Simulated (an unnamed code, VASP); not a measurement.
# NiTe (Imgreite): VASP beside the unnamed code

One calculation is typed for both programs; each brings its own data sets and cutoff. How far apart do they land? The cell comes out of the VASP series on this material, whose earlier steps may have relaxed, scaled or displaced it; both programs get it as it stands.

Main program and level: unnamed code; plane waves, with VASP 6.6.1 beside it; relaxation of cell and atoms at PBEsol with D3(BJ).

## 1. Set-up

The structure is hexagonal, space group P6_3/mmc (No. 194). Conventional cell: a = 3.924 Å, b = 3.924 Å, c = 5.134 Å, α = 90.00°, β = 90.00°, γ = 120.00°. Nearest to Te lie 6 Ni at 2.60 Å. Ni has 2 Ni at 2.57 Å and 6 Te at 2.60 Å nearest. Farther neighbours and most contacts between anions are not listed.

Structure file:

```xyz
4
Lattice="3.9237 0.0000 0.0000 -1.9618 3.3980 0.0000 0.0000 0.0000 5.1344" Properties=species:S:1:pos:R:3 pbc="T T T"
Te    1.9618    1.1327    3.8508
Te    0.0000    2.2653    1.2836
Ni    0.0000    0.0000    2.5672
Ni    0.0000    0.0000    0.0000
```

## 2. VASP: relaxation of cell and atoms, PBEsol with D3(BJ)

The relaxed volume is the usual yardstick between codes: its relative difference is about their pressure difference at one cell divided by the bulk modulus.

Lines of VASP's logs that name or quote its potential files are left out.

File INCAR:

```
SYSTEM = NiTe
PREC = Accurate
ENCUT = 450
EDIFF = 1E-06
NELM = 100
ISMEAR = 0
SIGMA = 0.05
LREAL = .FALSE.
ALGO = Normal
GGA = PS
IVDW = 12
NBANDS = 24
ISPIN = 2
MAGMOM = 0 0 0 0
LASPH = .TRUE.
LMAXMIX = 4
LORBIT = 11
LWAVE = .FALSE.
LCHARG = .FALSE.
KPAR = 8
IBRION = 2
NSW = 50
ISIF = 3
EDIFFG = -0.006
```

File POSCAR:

```
NiTe
1.0
    3.9236512828      0.0000000000      0.0000000000
   -1.9618256415      3.3979816865      0.0000000000
    0.0000000000      0.0000000000      5.1343967987
Te Ni
2 2
Direct
    0.6666666667      0.3333333333      0.7500000000
    0.3333333333      0.6666666667      0.2500000000
    0.0000000000      0.0000000000      0.5000000000
    0.0000000000      0.0000000000      0.0000000000
```

File KPOINTS:

```
Automatic mesh
0
Gamma
12 12 6
0 0 0
```

The projector-augmented-wave data sets are Te and Ni (PBE family, release 64).

Run with:

```console
mpirun -np 8 vasp_std
```

Numbers of over 12 decimals in the logs are rounded to 6 here.

Log:

```text
[banner, memory and clock lines left out]
running    8 mpi-ranks, on    1 nodes
 distrk:  each k-point on    1 cores,    8 groups
 distr:  one band on    1 cores,    1 groups

 POSCAR found type information on POSCAR TeNi
 POSCAR found :  2 types and       4 ions
|                                                                             |
|           W    W    AA    RRRRR   N    N  II  N    N   GGGG   !!!           |
|           W    W   A  A   R    R  NN   N  II  NN   N  G    G  !!!           |
|           W    W  A    A  R    R  N N  N  II  N N  N  G       !!!           |
|           W WW W  AAAAAA  RRRRR   N  N N  II  N  N N  G  GGG   !            |
|           WW  WW  A    A  R   R   N   NN  II  N   NN  G    G                |
|           W    W  A    A  R    R  N    N  II  N    N   GGGG   !!!           |
|                                                                             |
|     For optimal performance we recommend to set                             |
|       NCORE = 2 up to number-of-cores-per-socket                            |
|     NCORE specifies how many cores store one orbital (NPAR=cpu/NCORE).      |
|     This setting can greatly improve the performance of VASP for DFT.       |
|     The default, NCORE=1 might be grossly inefficient on modern             |
|     multi-core architectures or massively parallel machines. Do your        |
|     Unfortunately you need to use the default for GW and RPA                |
|     calculations (for HF NCORE is supported but not extensively tested      |
|     yet).                                                                   |
|                                                                             |

|                                                                             |
|               ----> ADVICE to this user running VASP <----                  |
|                                                                             |
|     You enforced a specific xc type in the INCAR file but a different       |
|     [... a line on the potential file left out ...]
|     I HOPE YOU KNOW WHAT YOU ARE DOING!                                     |
|                                                                             |

 LDA part: xc-table for (Slater+PW92), standard interpolation
 POSCAR, INCAR and KPOINTS ok, starting setup
 FFT: planning ... GRIDC
 FFT: planning ... GRID_SOFT
 FFT: planning ... GRID
 WAVECAR not read
 entering main loop
       N       E                     dE             d eps       ncg     rms          rms(c)
DAV:   1     0.178812059141E+03    0.17881E+03   -0.12196E+04  7312   0.126E+03
DAV:   2    -0.102505275128E+02   -0.18906E+03   -0.17774E+03  7496   0.276E+02
DAV:   3    -0.211599890635E+02   -0.10909E+02   -0.10540E+02  9328   0.793E+01
DAV:   4    -0.214393961600E+02   -0.27941E+00   -0.27917E+00  8776   0.120E+01
DAV:   5    -0.214466825343E+02   -0.72864E-02   -0.72859E-02  9840   0.195E+00    0.186E+01
DAV:   6    -0.229461376206E+02   -0.14995E+01   -0.17294E+01  8008   0.749E+01    0.168E+01
DAV:   7    -0.202825627386E+02    0.26636E+01   -0.78523E+00  8640   0.603E+01    0.632E+00
DAV:   8    -0.202607966609E+02    0.21766E-01   -0.61776E-01  8200   0.460E+00    0.247E+00
DAV:   9    -0.202382487018E+02    0.22548E-01   -0.57132E-02  8992   0.411E+00    0.136E+00
DAV:  10    -0.202385249963E+02   -0.27629E-03   -0.35257E-03  8488   0.457E-01    0.116E+00
DAV:  11    -0.202365457963E+02    0.19792E-02   -0.16002E-03 10864   0.560E-01    0.362E-01
DAV:  12    -0.202364584711E+02    0.87325E-04   -0.94833E-04 11488   0.297E-01    0.794E-02
DAV:  13    -0.202364535937E+02    0.48774E-05   -0.47506E-05  8576   0.596E-02    0.541E-02
DAV:  14    -0.202364519813E+02    0.16124E-05   -0.82684E-06  8552   0.176E-02    0.143E-02
DAV:  15    -0.202364520358E+02   -0.54470E-07   -0.67501E-07  4664   0.714E-03
   1 F= -.22267667E+02 E0= -.22264662E+02  d E =-.222677E+02  mag=     0.0000
[...]
2 F= -.22267572E+02 E0= -.22264563E+02  d E =0.944609E-04  mag=     0.0000
[...]
3 F= -.22267645E+02 E0= -.22264638E+02  d E =0.219553E-04  mag=     0.0000
[...]
4 F= -.22267661E+02 E0= -.22264655E+02  d E =0.628418E-05  mag=     0.0000
[...]
5 F= -.22267663E+02 E0= -.22264657E+02  d E =0.418983E-05  mag=    -0.0000
[...]
6 F= -.22267664E+02 E0= -.22264659E+02  d E =0.261206E-05  mag=    -0.0000
 curvature:  -0.09 expect dE=-0.247E-05 dE for cont linesearch -0.217E-05
 ZBRENT: bisectioning
 opt :   0.0274  next Energy=   -22.267665 (dE= 0.149E-05)
 bond charge predicted
       N       E                     dE             d eps       ncg     rms          rms(c)
DAV:   1    -0.202365357754E+02    0.83052E-04   -0.94690E-06  7760   0.435E-02    0.978E-03
DAV:   2    -0.202365375034E+02   -0.17280E-05   -0.15343E-05  8512   0.742E-02    0.133E-02
DAV:   3    -0.202365348230E+02    0.26804E-05   -0.65275E-06  7424   0.507E-02    0.185E-03
DAV:   4    -0.202365347894E+02    0.33589E-07   -0.22810E-07  3696   0.291E-03
   7 F= -.22267665E+02 E0= -.22264660E+02  d E =0.202112E-05  mag=    -0.0000
 curvature:  -0.05 expect dE=-0.615E-06 dE for cont linesearch -0.495E-06
 trial: gam= 0.00000 g(F)=  0.401E-46 g(S)=  0.131E-04 ort =-0.287E-04 (trialstep = 0.805E+00)
 search vector abs. value=  0.131E-04
 reached required accuracy - stopping structural energy minimisation
```

OUTCAR, selected parts (step 2):

```text
ion  position               nearest neighbor table
   1  0.667  0.333  0.750-   3 2.60   4 2.60   3 2.60   4 2.60   3 2.60   4 2.60   2 3.42   2 3.42
                             2 3.42   2 3.42   2 3.42   2 3.42
   2  0.333  0.667  0.250-   3 2.60   4 2.60   3 2.60   4 2.60   3 2.60   4 2.60   1 3.42   1 3.42
                             1 3.42   1 3.42   1 3.42   1 3.42
   3  0.000  0.000  0.500-   4 2.57   4 2.57   1 2.60   2 2.60   1 2.60   2 2.60   1 2.60   2 2.60

  LATTYP: Found a hexagonal cell.
 ALAT       =     3.9236512828
 C/A-ratio  =     1.3085762288

 Subroutine GETGRP returns: Found 24 space group operations
 (whereof 12 operations were pure point group operations)

The static configuration has the point symmetry D_3d.
 The point group associated with its full space group is D_6h.

 Found     76 irreducible k-points:

   k-points           NKPTS =     76   k-points in BZ     NKDIM =     76   number of bands    NBANDS=     24

   dimension x,y,z NGX =    28 NGY =   28 NGZ =   36
   dimension x,y,z NGXF=    56 NGYF=   56 NGZF=   72

   ENCUT  =  450.0 eV  33.07 Ry    5.75 a.u.   6.79  6.79  8.88*2*pi/ulx,y,z

   NELECT =      32.0000    total number of electrons

 k-points in reciprocal lattice and weights: Automatic mesh
   0.00000000  0.00000000  0.00000000       0.001
   0.08333333 -0.00000000  0.00000000       0.007
   0.16666667 -0.00000000  0.00000000       0.007
   0.25000000 -0.00000000  0.00000000       0.007
   0.33333333  0.00000000  0.00000000       0.007
   0.41666667  0.00000000  0.00000000       0.007
   0.50000000 -0.00000000  0.00000000       0.003
   0.08333333  0.08333333  0.00000000       0.007
   0.16666667  0.08333333  0.00000000       0.014
[...]
0.33333333  0.25000000  0.50000000       0.014
   0.33333333  0.33333333  0.50000000       0.002

 Edisp (eV)   -2.03105

 average (electrostatic) potential at core
       1 -84.6284       2 -84.6284       3 -80.7307       4 -80.7307

 E-fermi :  10.5121

 spin component 1
 k-point     1 :       0.0000    0.0000    0.0000
  band No.  band energies     occupation
    ...
     11       9.1341      1.00000
     12       9.1341      1.00000
     13       9.3813      1.00000
     14       9.3813      1.00000
     15      10.3320      1.00000
     16      11.8814      0.00000
     17      11.8814      0.00000
     18      12.1026      0.00000
     19      12.4126      0.00000
     20      14.4163      0.00000
    ...

 k-point     2 :       0.0833   -0.0000    0.0000
  band No.  band energies     occupation
    ...
     11       9.0186      1.00000
     12       9.1268      1.00000
     13       9.1345      1.00000
     14       9.2911      1.00000
     15      10.3006      1.00000
     16      11.3846      0.00000
     17      11.9797      0.00000
     18      12.0912      0.00000
     19      13.1989      0.00000
     20      14.8561      0.00000
    ...

 k-point     3 :       0.1667   -0.0000    0.0000
  band No.  band energies     occupation
    ...
     11       8.5987      1.00000
     12       9.0669      1.00000
     13       9.1098      1.00000
     14       9.1358      1.00000
     15      10.1926      1.00000
     16      10.8441      0.00000
     17      11.9672      0.00000
     18      12.2131      0.00000
     19      13.8824      0.00000
     20      15.0928      0.00000
    ...

 k-point     4 :       0.2500   -0.0000    0.0000
  band No.  band energies     occupation
    ...
     12       8.7986      1.00000
     13       9.0900      1.00000
     14       9.1384      1.00000
     15       9.9476      1.00000
     16      10.3254      1.00000
     17      11.6402      0.00000
     18      12.4715      0.00000
     19      13.7279      0.00000
     20      15.4918      0.00000
     21      15.5281      0.00000
    ...

 k-point     5 :       0.3333    0.0000    0.0000
  band No.  band energies     occupation
    ...
     12       8.5610      1.00000
     13       9.0712      1.00000
     14       9.1422      1.00000
     15       9.4986      1.00000
     16       9.8857      1.00000
     17      11.2974      0.00000
     18      12.6810      0.00000
     19      13.4898      0.00000
     20      15.1516      0.00000
     21      15.3318      0.00000
    ...

 k-point     6 :       0.4167    0.0000    0.0000
  band No.  band energies     occupation
    ...
     12       8.5407      1.00000
     13       8.9881      1.00000
     14       9.0750      1.00000
     15       9.1461      1.00000
     16       9.6109      1.00000
     17      11.1149      0.00000
     18      12.8113      0.00000
     19      13.3732      0.00000
     20      14.7853      0.00000
     21      15.1070      0.00000
    ...

 Edisp (eV)   -2.03113

  Total      -0.02236    -0.02236    -0.00947     0.00000     0.00000    -0.00000
  in kB      -0.52330    -0.52330    -0.22161     0.00000     0.00000    -0.00000
  external pressure =       -0.42 kB  Pullay stress =        0.00 kB

  energy-cutoff  :      450.00
  volume of cell :       68.46
      direct lattice vectors                 reciprocal lattice vectors
     3.923705389 -0.000000000 -0.000000000     0.254861133  0.147144144  0.000000000
    -1.961852695  3.398028544  0.000000000     0.000000000  0.294288287  0.000000000
     0.000000000 -0.000000000  5.134489620     0.000000000 -0.000000000  0.194761325

 POSITION                                       TOTAL-FORCE (eV/Angst)
 -----------------------------------------------------------------------------------
      1.96185      1.13268      3.85087        -0.000000     -0.000000      0.000000
     -0.00000      2.26535      1.28362         0.000000      0.000000      0.000000
     -1.96185      3.39803      2.56724         0.000000      0.000000      0.000000
     -1.96185      3.39803      5.13449         0.000000      0.000000      0.000000
 -----------------------------------------------------------------------------------
    total drift:                               -0.000000      0.000000      0.000000

  FREE ENERGIE OF THE ION-ELECTRON SYSTEM (eV)
  ---------------------------------------------------
  free  energy   TOTEN  =       -22.2676648100 eV

  energy  without entropy=      -22.2616544316  energy(sigma->0) =      -22.26465962

 reached required accuracy - stopping structural energy minimisation

 total charge
# of ion       s       p       d       tot
------------------------------------------
    1        1.386   1.892   0.109   3.388
    2        1.386   1.892   0.109   3.388
    3        0.429   0.479   8.503   9.411
    4        0.429   0.479   8.503   9.411
--------------------------------------------------
tot          3.630   4.743  17.225  25.598

 magnetization (x)
# of ion       s       p       d       tot
------------------------------------------
    1       -0.000  -0.000  -0.000  -0.000
    2       -0.000  -0.000  -0.000  -0.000
    3        0.000   0.000  -0.000  -0.000
    4        0.000   0.000  -0.000  -0.000
--------------------------------------------------
tot          0.000  -0.000  -0.000  -0.000

[... 1 further part left out ...]
```

CONTCAR:

```
NiTe
   1.00000000000000
     3.9237053888984930   -0.0000000000000016   -0.0000000000000000
    -1.9618526945492492    3.3980285437557960    0.0000000000000000
     0.0000000000000000   -0.0000000000000000    5.1344896199126469
  Te              Ni
     2     2
Direct
     0.6666666667000030    0.3333333332999970    0.7500000000000000
     0.3333333332999970    0.6666666667000030    0.2500000000000000
     0.0000000000000000    1.0000000000000000    0.5000000000000000
     0.0000000000000000    1.0000000000000000    1.0000000000000000
```

This run allows spin, but its moments start at zero, where symmetry between the spins tends to hold them, although Ni can carry a moment.

(Continued in part 2 of 2.)

[Lines on the potential files, build, host, timing and source positions are cut from VASP's logs without a mark.]

[Logs are printed without paths, hosts, clocks, repeated set-up lines and the standing remarks that a program may print on its own settings, such as how far it seeks lower states.]

[Hosts, paths, dates, database ids (printed as entryN), source tags and the programs' standing remarks are cut or masked in the printed files.]
